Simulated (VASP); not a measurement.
# A VASP study of CoO (PBEsol + U): structure first, properties next, part 2 of 7

How well does PBEsol + U reproduce what experiment finds for CoO? The cell is relaxed first, and properties follow on it. The start is a cell from a database of measured crystal structures.

VASP 6.6.1, plane waves and PAW; the level of theory is named at each step.

Still holding for the runs below: The cell holds one magnetic atom, so no antiferromagnetic order fits into it. Experiment finds antiferromagnetic order in this phase (below 291 K, arxiv:2004.06613), so this ferromagnetic run describes another state.

So far. Step 2 (Relaxing cell and atoms (PBEsol + U)): It ends with forces that vanish by symmetry and a pressure of -0.05 GPa. The volume lies -6.1 % from that of the database's start, which holds the thermal and zero-point expansion of its experiment. The relaxed cell has a = 4.175 Å (conventional setting).

## (3) Second relaxation

Level of this step: PBEsol, DFT+U (Co d 4 eV), spin-polarised from a ferromagnetic start (one magnetic atom a cell); plane waves and PAW (Co, O) (VASP).

A relaxation keeps the plane waves of the cell it began with, so it is repeated from the new cell, on a basis made for it.

File INCAR:

```
SYSTEM = CoO
PREC = Accurate
ENCUT = 520
EDIFF = 1E-06
NELM = 100
ISMEAR = 0
SIGMA = 0.05
LREAL = .FALSE.
ALGO = Normal
GGA = PS
NBANDS = 14
ISPIN = 2
MAGMOM = 2 0
LDAU = .TRUE.
LDAUTYPE = 2
LDAUL = 2 -1
LDAUU = 4 0
LDAUJ = 0 0
LDAUPRINT = 1
LASPH = .TRUE.
LMAXMIX = 4
LORBIT = 11
LWAVE = .FALSE.
LCHARG = .FALSE.
KPAR = 2
IBRION = 2
NSW = 60
ISIF = 3
EDIFFG = -0.01
```

File POSCAR:

```
CoO
1.0
    0.0000000000      2.0872770755      2.0872770755
    2.0872770755      0.0000000000      2.0872770755
    2.0872770755      2.0872770755      0.0000000000
Co O
1 1
Direct
    0.0000000000      0.0000000000      0.0000000000
    0.5000000000      0.5000000000      0.5000000000
```

File KPOINTS:

```
Automatic mesh
0
Gamma
11 11 11
0 0 0
```

The projector-augmented-wave data sets are Co and O (PBE family, release 64).

The run is started by

```
$ mpirun -np 2 vasp_std
```

The log of the run:

```text
[banner, memory and clock lines left out]
running    2 mpi-ranks, on    1 nodes
 distrk:  each k-point on    1 cores,    2 groups
 distr:  one band on    1 cores,    1 groups

 POSCAR found type information on POSCAR CoO
 POSCAR found :  2 types and       2 ions
 [... a notice as in an earlier step ...]

 LDA part: xc-table for (Slater+PW92), standard interpolation
 POSCAR, INCAR and KPOINTS ok, starting setup
 FFT: planning ... GRIDC
 FFT: planning ... GRID_SOFT
 FFT: planning ... GRID
 WAVECAR not read
 entering main loop
       N       E                     dE             d eps       ncg     rms          rms(c)
DAV:   1     0.819225601143E+02    0.81923E+02   -0.70548E+03  3192   0.125E+03
DAV:   2    -0.806247812297E+01   -0.89985E+02   -0.78233E+02  3474   0.258E+02
DAV:   3    -0.130524676578E+02   -0.49900E+01   -0.49194E+01  3472   0.698E+01
DAV:   4    -0.131065988546E+02   -0.54131E-01   -0.54103E-01  3590   0.690E+00
DAV:   5    -0.131079487329E+02   -0.13499E-02   -0.13498E-02  3670   0.114E+00    0.180E+01
DAV:   6    -0.119284368136E+02    0.11795E+01   -0.15731E+01  3858   0.784E+01    0.196E+01
DAV:   7    -0.118221881590E+02    0.10625E+00   -0.19064E+00  3392   0.361E+01    0.958E+00
DAV:   8    -0.118637837736E+02   -0.41596E-01   -0.20336E-01  3626   0.440E+00    0.552E+00
DAV:   9    -0.118702959931E+02   -0.65122E-02   -0.37263E-02  4382   0.348E+00    0.520E-01
DAV:  10    -0.118727311387E+02   -0.24351E-02   -0.57729E-03  4138   0.119E+00    0.132E-01
DAV:  11    -0.118727623056E+02   -0.31167E-04   -0.87300E-04  4046   0.605E-01    0.592E-02
DAV:  12    -0.118728653108E+02   -0.10301E-03   -0.11665E-04  3800   0.146E-01    0.326E-02
DAV:  13    -0.118729011827E+02   -0.35872E-04   -0.38664E-05  4184   0.910E-02    0.988E-03
DAV:  14    -0.118729036506E+02   -0.24679E-05   -0.45350E-06  3396   0.286E-02    0.290E-03
DAV:  15    -0.118729036031E+02    0.47577E-07   -0.26316E-07  1634   0.616E-03
   1 F= -.11872904E+02 E0= -.11870855E+02  d E =-.118729E+02  mag=     3.0000
 curvature:   0.00 expect dE= 0.000E+00 dE for cont linesearch  0.000E+00
 trial: gam= 0.00000 g(F)=  0.623E-64 g(S)=  0.764E-05 ort = 0.000E+00 (trialstep = 0.100E+01)
 search vector abs. value=  0.764E-05
 reached required accuracy - stopping structural energy minimisation
```

Run time: 24 s. Hardware: 2 MPI ranks of AMD EPYC 7R43, shared host; peak memory 0.25 GiB; 45 s of CPU time.

OUTCAR, selected parts (step 3):

```text
  LATTYP: Found a face centered cubic cell.
 ALAT       =     4.1745541510

The static configuration has the point symmetry O_h .

 Found     56 irreducible k-points:

   ENCUT  =  520.0 eV  38.22 Ry    6.18 a.u.   5.49  5.49  5.49*2*pi/ulx,y,z

   NELECT =      15.0000    total number of electrons

atom =   1  type =  1  l = 2

 onsite density matrix

spin component  1

  0.9713  0.0000 -0.0000 -0.0000 -0.0000
  0.0000  0.9713  0.0000 -0.0000  0.0000
 -0.0000  0.0000  1.0238  0.0000  0.0000
 -0.0000 -0.0000  0.0000  0.9713 -0.0000
 -0.0000  0.0000  0.0000 -0.0000  1.0238

spin component  2

  0.6546 -0.0000  0.0000 -0.0000 -0.0000
 -0.0000  0.6546  0.0000 -0.0000 -0.0000
  0.0000  0.0000  0.1467  0.0000 -0.0000
 -0.0000 -0.0000  0.0000  0.6546  0.0000
 -0.0000 -0.0000 -0.0000  0.0000  0.1467

 occupancies and eigenvectors

  o =  0.1467  v =  0.0000  0.0000  0.0000  0.0000  0.0000  0.0000  0.0000 -1.0000  0.0000 -0.0043      0.0000  0.0000  0.0000  0.0000  0.0000  0.0000  0.0000  0.0000  0.0000  0.0000
  o =  0.1467  v =  0.0000  0.0000  0.0000  0.0000  0.0000  0.0000  0.0000 -0.0043  0.0000  1.0000      0.0000  0.0000  0.0000  0.0000  0.0000  0.0000  0.0000  0.0000  0.0000  0.0000
  o =  0.6546  v =  0.0000  0.0000  0.0000  0.0000  0.0000  0.0000 -0.3197 -0.0000 -0.9475 -0.0000      0.0000  0.0000  0.0000  0.0000  0.0000  0.0000  0.0000  0.0000  0.0000  0.0000
  o =  0.6546  v =  0.0000  0.0000  0.0000  0.0000  0.0000  0.0000  0.9475  0.0000 -0.3197 -0.0000      0.0000  0.0000  0.0000  0.0000  0.0000  0.0000  0.0000  0.0000  0.0000  0.0000
  o =  0.6546  v =  0.0000  0.0000  0.0000  0.0000  0.0000  1.0000  0.0000  0.0000  0.0000  0.0000      0.0000  0.0000  0.0000  0.0000  0.0000  0.0000  0.0000  0.0000  0.0000  0.0000
  o =  0.9713  v =  0.0000  0.9992 -0.0000 -0.0408 -0.0000  0.0000  0.0000  0.0000  0.0000  0.0000      0.0000  0.0000  0.0000  0.0000  0.0000  0.0000  0.0000  0.0000  0.0000  0.0000
  o =  0.9713  v =  0.0000  0.0408 -0.0000  0.9992  0.0000  0.0000  0.0000  0.0000  0.0000  0.0000      0.0000  0.0000  0.0000  0.0000  0.0000  0.0000  0.0000  0.0000  0.0000  0.0000
  o =  0.9713  v =  1.0000  0.0000  0.0000  0.0000  0.0000  0.0000  0.0000  0.0000  0.0000  0.0000      0.0000  0.0000  0.0000  0.0000  0.0000  0.0000  0.0000  0.0000  0.0000  0.0000
  o =  1.0238  v =  0.0000 -0.0000 -0.9994 -0.0000 -0.0341  0.0000  0.0000  0.0000  0.0000  0.0000      0.0000  0.0000  0.0000  0.0000  0.0000  0.0000  0.0000  0.0000  0.0000  0.0000
  o =  1.0238  v =  0.0000  0.0000 -0.0341 -0.0000  0.9994  0.0000  0.0000  0.0000  0.0000  0.0000      0.0000  0.0000  0.0000  0.0000  0.0000  0.0000  0.0000  0.0000  0.0000  0.0000

 E-fermi :   8.0719

 spin component 1
 k-point     1 :       0.0000    0.0000    0.0000
  band No.  band energies     occupation
    ...
      5       3.4857      1.00000
      6       3.4857      1.00000
      7       5.4485      1.00000
      8       5.4485      1.00000
      9       5.4485      1.00000
     10       9.9485      0.00000
     11      25.4968      0.00000
     12      25.8385      0.00000
     13      25.8385      0.00000
     14      25.8385      0.00000

 k-point     2 :       0.0909    0.0000    0.0000
  band No.  band energies     occupation
    ...
      5       3.5151      1.00000
      6       3.5151      1.00000
      7       5.1189      1.00000
      8       5.7715      1.00000
      9       5.7715      1.00000
     10      10.5406      0.00000
     11      23.3999      0.00000
     12      25.7518      0.00000
     13      25.7518      0.00000
     14      27.5942      0.00000

 k-point     3 :       0.1818    0.0000    0.0000
  band No.  band energies     occupation
    ...
      5       3.6590      1.00000
      6       3.6590      1.00000
      7       4.8185      1.00000
      8       6.4245      1.00000
      9       6.4245      1.00000
     10      11.7533      0.00000
     11      21.3226      0.00000
     12      25.1347      0.00000
     13      25.1347      0.00000
     14      28.3726      0.00000

 k-point     4 :       0.2727    0.0000    0.0000
  band No.  band energies     occupation
    ...
      5       3.8692      1.00000
      6       3.8692      1.00000
      7       4.8669      1.00000
      8       7.0811      1.00000
      9       7.0811      1.00000
     10      12.9075      0.00000
     11      19.6871      0.00000
     12      23.9877      0.00000
     13      23.9877      0.00000
     14      28.5353      0.00000

  Total       -0.0102764     -0.0102764     -0.0102764     -0.0000000     -0.0000000     -0.0000000
  in kB       -0.9052752     -0.9052752     -0.9052752     -0.0000000     -0.0000000     -0.0000000
  external PRESSURE =      -0.9052752 kB  Pullay stress =       0.0000000 kB

  energy-cutoff  :      520.00
  volume of cell :       18.19
      direct lattice vectors                 reciprocal lattice vectors
     0.000000000  2.087277075  2.087277075    -0.239546539  0.239546539  0.239546539
     2.087277075  0.000000000  2.087277075     0.239546539 -0.239546539  0.239546539
     2.087277075  2.087277075  0.000000000     0.239546539  0.239546539 -0.239546539

 POSITION                                       TOTAL-FORCE (eV/Angst)
 -----------------------------------------------------------------------------------
      0.00000      0.00000      0.00000        -0.000000     -0.000000     -0.000000
      2.08728      2.08728      2.08728         0.000000      0.000000      0.000000
 -----------------------------------------------------------------------------------
    total drift:                                0.000000     -0.000000     -0.000000

  FREE ENERGIE OF THE ION-ELECTRON SYSTEM (eV)
  ---------------------------------------------------
  free  energy   TOTEN  =       -11.8729036031 eV

  energy  without entropy=      -11.8688054462  energy(sigma->0) =      -11.87085452

 total charge
# of ion       s       p       d       tot
------------------------------------------
    1        0.319   0.412   7.191   7.922
    2        1.546   3.460   0.000   5.006
--------------------------------------------------
tot          1.865   3.872   7.191  12.928

[... 6 parts as in an earlier step ...]

[... 10 further parts left out ...]
```

Little changed from the start: no atom moved by 0.005 Å and no cell edge by 0.1 %.

This step gave:

| Item | Value |
| --- | --- |
| pressure | -0.09053 GPa |
| SCF cycles over all ionic steps | 15 |

It ends with forces that vanish by symmetry and a pressure of -0.09 GPa. The volume moved by under 0.01 %: the run met its threshold at the first step.

## (4) Density, ELF and potential (PBEsol + U)

The relaxed cell gets a fresh self-consistent run, on a basis set for its own volume, to fix the density and to check the remaining stress.

INCAR, as its differences from that of step 3:

```diff
@@ -23,7 +23,5 @@
 LWAVE = .FALSE.
-LCHARG = .FALSE.
-KPAR = 2
-IBRION = 2
-NSW = 60
-ISIF = 3
-EDIFFG = -0.01
+LCHARG = .TRUE.
+ISIF = 2
+LELF = .TRUE.
+LVHAR = .TRUE.
```

POSCAR is that of step 3.

KPOINTS is that of step 3.

The run is started by

```
$ mpirun -np 2 vasp_std
```

The log of the run:

```text
[banner, memory and clock lines left out]
running    2 mpi-ranks, on    1 nodes
 distrk:  each k-point on    2 cores,    1 groups
 distr:  one band on    1 cores,    2 groups

 POSCAR found type information on POSCAR CoO
 POSCAR found :  2 types and       2 ions
 [... a notice as in an earlier step ...]

 LDA part: xc-table for (Slater+PW92), standard interpolation
 POSCAR, INCAR and KPOINTS ok, starting setup
 FFT: planning ... GRIDC
 FFT: planning ... GRID_SOFT
 FFT: planning ... GRID
 WAVECAR not read
 entering main loop
       N       E                     dE             d eps       ncg     rms          rms(c)
DAV:   1     0.819225601157E+02    0.81923E+02   -0.70548E+03  3192   0.125E+03
DAV:   2    -0.806247812265E+01   -0.89985E+02   -0.78233E+02  3474   0.258E+02
DAV:   3    -0.130524676577E+02   -0.49900E+01   -0.49194E+01  3472   0.698E+01
DAV:   4    -0.131065988556E+02   -0.54131E-01   -0.54103E-01  3590   0.690E+00
DAV:   5    -0.131079487334E+02   -0.13499E-02   -0.13498E-02  3670   0.114E+00    0.180E+01
DAV:   6    -0.119284368135E+02    0.11795E+01   -0.15731E+01  3858   0.784E+01    0.196E+01
DAV:   7    -0.118221881591E+02    0.10625E+00   -0.19064E+00  3392   0.361E+01    0.958E+00
DAV:   8    -0.118637837730E+02   -0.41596E-01   -0.20336E-01  3626   0.440E+00    0.552E+00
DAV:   9    -0.118702959924E+02   -0.65122E-02   -0.37263E-02  4382   0.348E+00    0.520E-01
DAV:  10    -0.118727311392E+02   -0.24351E-02   -0.57729E-03  4138   0.119E+00    0.132E-01
DAV:  11    -0.118727623053E+02   -0.31166E-04   -0.87300E-04  4046   0.605E-01    0.592E-02
DAV:  12    -0.118728653115E+02   -0.10301E-03   -0.11665E-04  3800   0.146E-01    0.326E-02
DAV:  13    -0.118729011830E+02   -0.35871E-04   -0.38664E-05  4184   0.910E-02    0.988E-03
DAV:  14    -0.118729036518E+02   -0.24689E-05   -0.45350E-06  3396   0.286E-02    0.290E-03
DAV:  15    -0.118729036034E+02    0.48439E-07   -0.26316E-07  1634   0.616E-03
   1 F= -.11872904E+02 E0= -.11870855E+02  d E =-.409816E-02  mag=     3.0000
```

Run time: 26 s. Hardware: 2 MPI ranks; peak memory 0.2 GiB.

Parts of OUTCAR (step 4):

```text
The static configuration has the point symmetry O_h .

 Found     56 irreducible k-points:

   NELECT =      15.0000    total number of electrons

atom =   1  type =  1  l = 2

 onsite density matrix

spin component  1

  0.9713 -0.0000 -0.0000  0.0000  0.0000
 -0.0000  0.9713 -0.0000  0.0000 -0.0000
 -0.0000 -0.0000  1.0238 -0.0000  0.0000
  0.0000  0.0000 -0.0000  0.9713 -0.0000
  0.0000 -0.0000  0.0000 -0.0000  1.0238

spin component  2

  0.6546  0.0000  0.0000 -0.0000 -0.0000
  0.0000  0.6546  0.0000 -0.0000 -0.0000
  0.0000  0.0000  0.1467  0.0000  0.0000
 -0.0000 -0.0000  0.0000  0.6546  0.0000
 -0.0000 -0.0000  0.0000  0.0000  0.1467

 occupancies and eigenvectors

  o =  0.1467  v =  0.0000  0.0000  0.0000  0.0000  0.0000  0.0000 -0.0000  0.9996  0.0000 -0.0269      0.0000  0.0000  0.0000  0.0000  0.0000  0.0000  0.0000  0.0000  0.0000  0.0000
  o =  0.1467  v =  0.0000  0.0000  0.0000  0.0000  0.0000  0.0000  0.0000  0.0269 -0.0000  0.9996      0.0000  0.0000  0.0000  0.0000  0.0000  0.0000  0.0000  0.0000  0.0000  0.0000
  o =  0.6546  v =  0.0000  0.0000  0.0000  0.0000  0.0000  0.0000 -0.0485  0.0000 -0.9988 -0.0000      0.0000  0.0000  0.0000  0.0000  0.0000  0.0000  0.0000  0.0000  0.0000  0.0000
  o =  0.6546  v =  0.0000  0.0000  0.0000  0.0000  0.0000  0.0000 -0.9988 -0.0000  0.0485  0.0000      0.0000  0.0000  0.0000  0.0000  0.0000  0.0000  0.0000  0.0000  0.0000  0.0000
  o =  0.6546  v =  0.0000  0.0000  0.0000  0.0000  0.0000  1.0000  0.0000  0.0000  0.0000  0.0000      0.0000  0.0000  0.0000  0.0000  0.0000  0.0000  0.0000  0.0000  0.0000  0.0000
  o =  0.9713  v =  0.0000 -0.7201  0.0000  0.6938 -0.0000  0.0000  0.0000  0.0000  0.0000  0.0000      0.0000  0.0000  0.0000  0.0000  0.0000  0.0000  0.0000  0.0000  0.0000  0.0000
  o =  0.9713  v =  0.0000  0.6938  0.0000  0.7201  0.0000  0.0000  0.0000  0.0000  0.0000  0.0000      0.0000  0.0000  0.0000  0.0000  0.0000  0.0000  0.0000  0.0000  0.0000  0.0000
  o =  0.9713  v =  1.0000  0.0000  0.0000  0.0000  0.0000  0.0000  0.0000  0.0000  0.0000  0.0000      0.0000  0.0000  0.0000  0.0000  0.0000  0.0000  0.0000  0.0000  0.0000  0.0000
  o =  1.0238  v =  0.0000 -0.0000  0.6597 -0.0000 -0.7515  0.0000  0.0000  0.0000  0.0000  0.0000      0.0000  0.0000  0.0000  0.0000  0.0000  0.0000  0.0000  0.0000  0.0000  0.0000
  o =  1.0238  v =  0.0000  0.0000 -0.7515  0.0000 -0.6597  0.0000  0.0000  0.0000  0.0000  0.0000      0.0000  0.0000  0.0000  0.0000  0.0000  0.0000  0.0000  0.0000  0.0000  0.0000

 E-fermi :   8.0719

  Total       -0.0102764     -0.0102764     -0.0102764      0.0000000      0.0000000     -0.0000000
  in kB       -0.9052735     -0.9052735     -0.9052735      0.0000000      0.0000000     -0.0000000
  external PRESSURE =      -0.9052735 kB  Pullay stress =       0.0000000 kB

 POSITION                                       TOTAL-FORCE (eV/Angst)
 -----------------------------------------------------------------------------------
      0.00000      0.00000      0.00000         0.000000      0.000000     -0.000000
      2.08728      2.08728      2.08728        -0.000000     -0.000000      0.000000
 -----------------------------------------------------------------------------------
    total drift:                                0.000000     -0.000000     -0.000000

  FREE ENERGIE OF THE ION-ELECTRON SYSTEM (eV)
  ---------------------------------------------------
  free  energy   TOTEN  =       -11.8729036034 eV

  energy  without entropy=      -11.8688054465  energy(sigma->0) =      -11.87085452

[... 23 parts as in an earlier step ...]
```

With spin, VASP writes an ELF for each channel.

Numbers from this step:

```yaml
scf_cycles: 15
```

Valence electrons inside each PAW sphere by angular momentum. Sphere charges, by row:

| atom | s (e) | p (e) | d (e) | tot (e) |
| --- | --- | --- | --- | --- |
| Co1 | 0.319 | 0.412 | 7.191 | 7.922 |
| O2 | 1.546 | 3.46 | 0 | 5.006 |

Spin density in the ac plane of the conventional cell at fractional y = 0.000, with atoms of Co and O within 0.2 Å of it.

Ten even steps from '_' (0.0 e/Å³) to '@' (3.7 e/Å³), each cell a mean:
```
%%++..________..________--##
==::____________________..--
..__________________________
____________________________
____________..::..__________
__________::++**--..________
..______..==%%@@**::______..
..________--##%%++..________
__________..--==::__________
______________..____________
____________________________
::..______________________..
**--..__________________::++
@@**::______....______..==%%
```
Columns run along a (4.2 Å), rows up along c (4.2 Å), edges of the conventional cell, whose origin can differ from the input's. Atoms in or near the plane, at fractional coordinates: Co at (0.00, 0.00), Co at (0.50, 0.50), O at (0.50, 0.00), O at (0.00, 0.50).

Valence density in the ac plane of the conventional cell at fractional y = 0.000, with atoms of Co and O within 0.2 Å of it. It is the smooth field of the valence electrons, not physical close to the nuclei.

Ten even steps from '_' (0.2 e/Å³) to '@' (8.8 e/Å³), each cell a mean:
```
%%++..____::++##==..____::**
--::________::::..______..::
____________________________
____________________________
..__________......________..
++::______::++**--..____..==
%%++..____--%%@@**..____::##
##==..____::**%%++..____::++
::..______..::--::________::
____________________________
____________________________
....________....__________..
**--..____..==++::______::++
@@**..____::##%%++..____--%%
```
Columns run along a (4.2 Å), rows up along c (4.2 Å), edges of the conventional cell, whose origin can differ from the input's. Atoms in or near the plane, at fractional coordinates: Co at (0.00, 0.00), Co at (0.50, 0.50), O at (0.50, 0.00), O at (0.00, 0.50).

ELF of up spins in the ac plane of the conventional cell at fractional y = 0.000, with atoms of Co and O within 0.2 Å of it. It is the smooth field of the valence electrons, not physical close to the nuclei.

Values, 14 rows by 14 columns, each cell a mean:
```
0.00 0.03 0.12 0.18 0.49 0.78 0.68 0.60 0.77 0.71 0.30 0.14 0.08 0.01
0.06 0.11 0.15 0.15 0.38 0.70 0.78 0.79 0.78 0.58 0.23 0.14 0.13 0.08
0.15 0.15 0.12 0.10 0.20 0.38 0.49 0.51 0.45 0.29 0.13 0.10 0.14 0.14
0.31 0.27 0.19 0.11 0.10 0.15 0.18 0.18 0.16 0.12 0.09 0.13 0.23 0.30
0.72 0.67 0.46 0.19 0.12 0.15 0.12 0.11 0.13 0.14 0.12 0.29 0.58 0.71
0.72 0.78 0.67 0.27 0.15 0.11 0.03 0.02 0.06 0.13 0.16 0.45 0.78 0.77
0.47 0.72 0.72 0.31 0.15 0.06 0.00 0.00 0.02 0.11 0.18 0.51 0.79 0.60
0.60 0.77 0.71 0.30 0.14 0.08 0.01 0.00 0.03 0.12 0.18 0.49 0.78 0.68
0.79 0.78 0.58 0.23 0.14 0.13 0.08 0.06 0.11 0.15 0.15 0.38 0.70 0.78
0.51 0.45 0.29 0.13 0.10 0.14 0.14 0.15 0.15 0.12 0.10 0.20 0.38 0.49
0.18 0.16 0.12 0.09 0.13 0.23 0.30 0.31 0.27 0.19 0.11 0.10 0.15 0.18
0.11 0.13 0.14 0.12 0.29 0.58 0.71 0.72 0.67 0.46 0.19 0.12 0.15 0.12
0.02 0.06 0.13 0.16 0.45 0.78 0.77 0.72 0.78 0.67 0.27 0.15 0.11 0.03
0.00 0.02 0.11 0.18 0.51 0.79 0.60 0.47 0.72 0.72 0.31 0.15 0.06 0.00
```
Columns run along a (4.2 Å), rows up along c (4.2 Å), edges of the conventional cell, whose origin can differ from the input's. Atoms in or near the plane, at fractional coordinates: Co at (0.00, 0.00), Co at (0.50, 0.50), O at (0.50, 0.00), O at (0.00, 0.50).

In this run the pressure is -0.09 GPa, small enough to go on.

(Part 2 of 7 ends here.)

[Lines on the potential files, build, host, timing and source positions are cut from VASP's logs without a mark.]

[Logs are printed without paths, hosts, clocks, repeated set-up lines and the standing remarks that a program may print on its own settings, such as how far it seeks lower states.]

[Hosts, paths, dates, database ids (printed as entryN), source tags and the programs' standing remarks are cut or masked in the printed files.]

[A measured line is paired with the nearest computed mode of its activity, which favours agreement.]

[In band tables of VASP the shares of atoms and orbitals are scaled to a sum of 1 inside the atoms' spheres.]
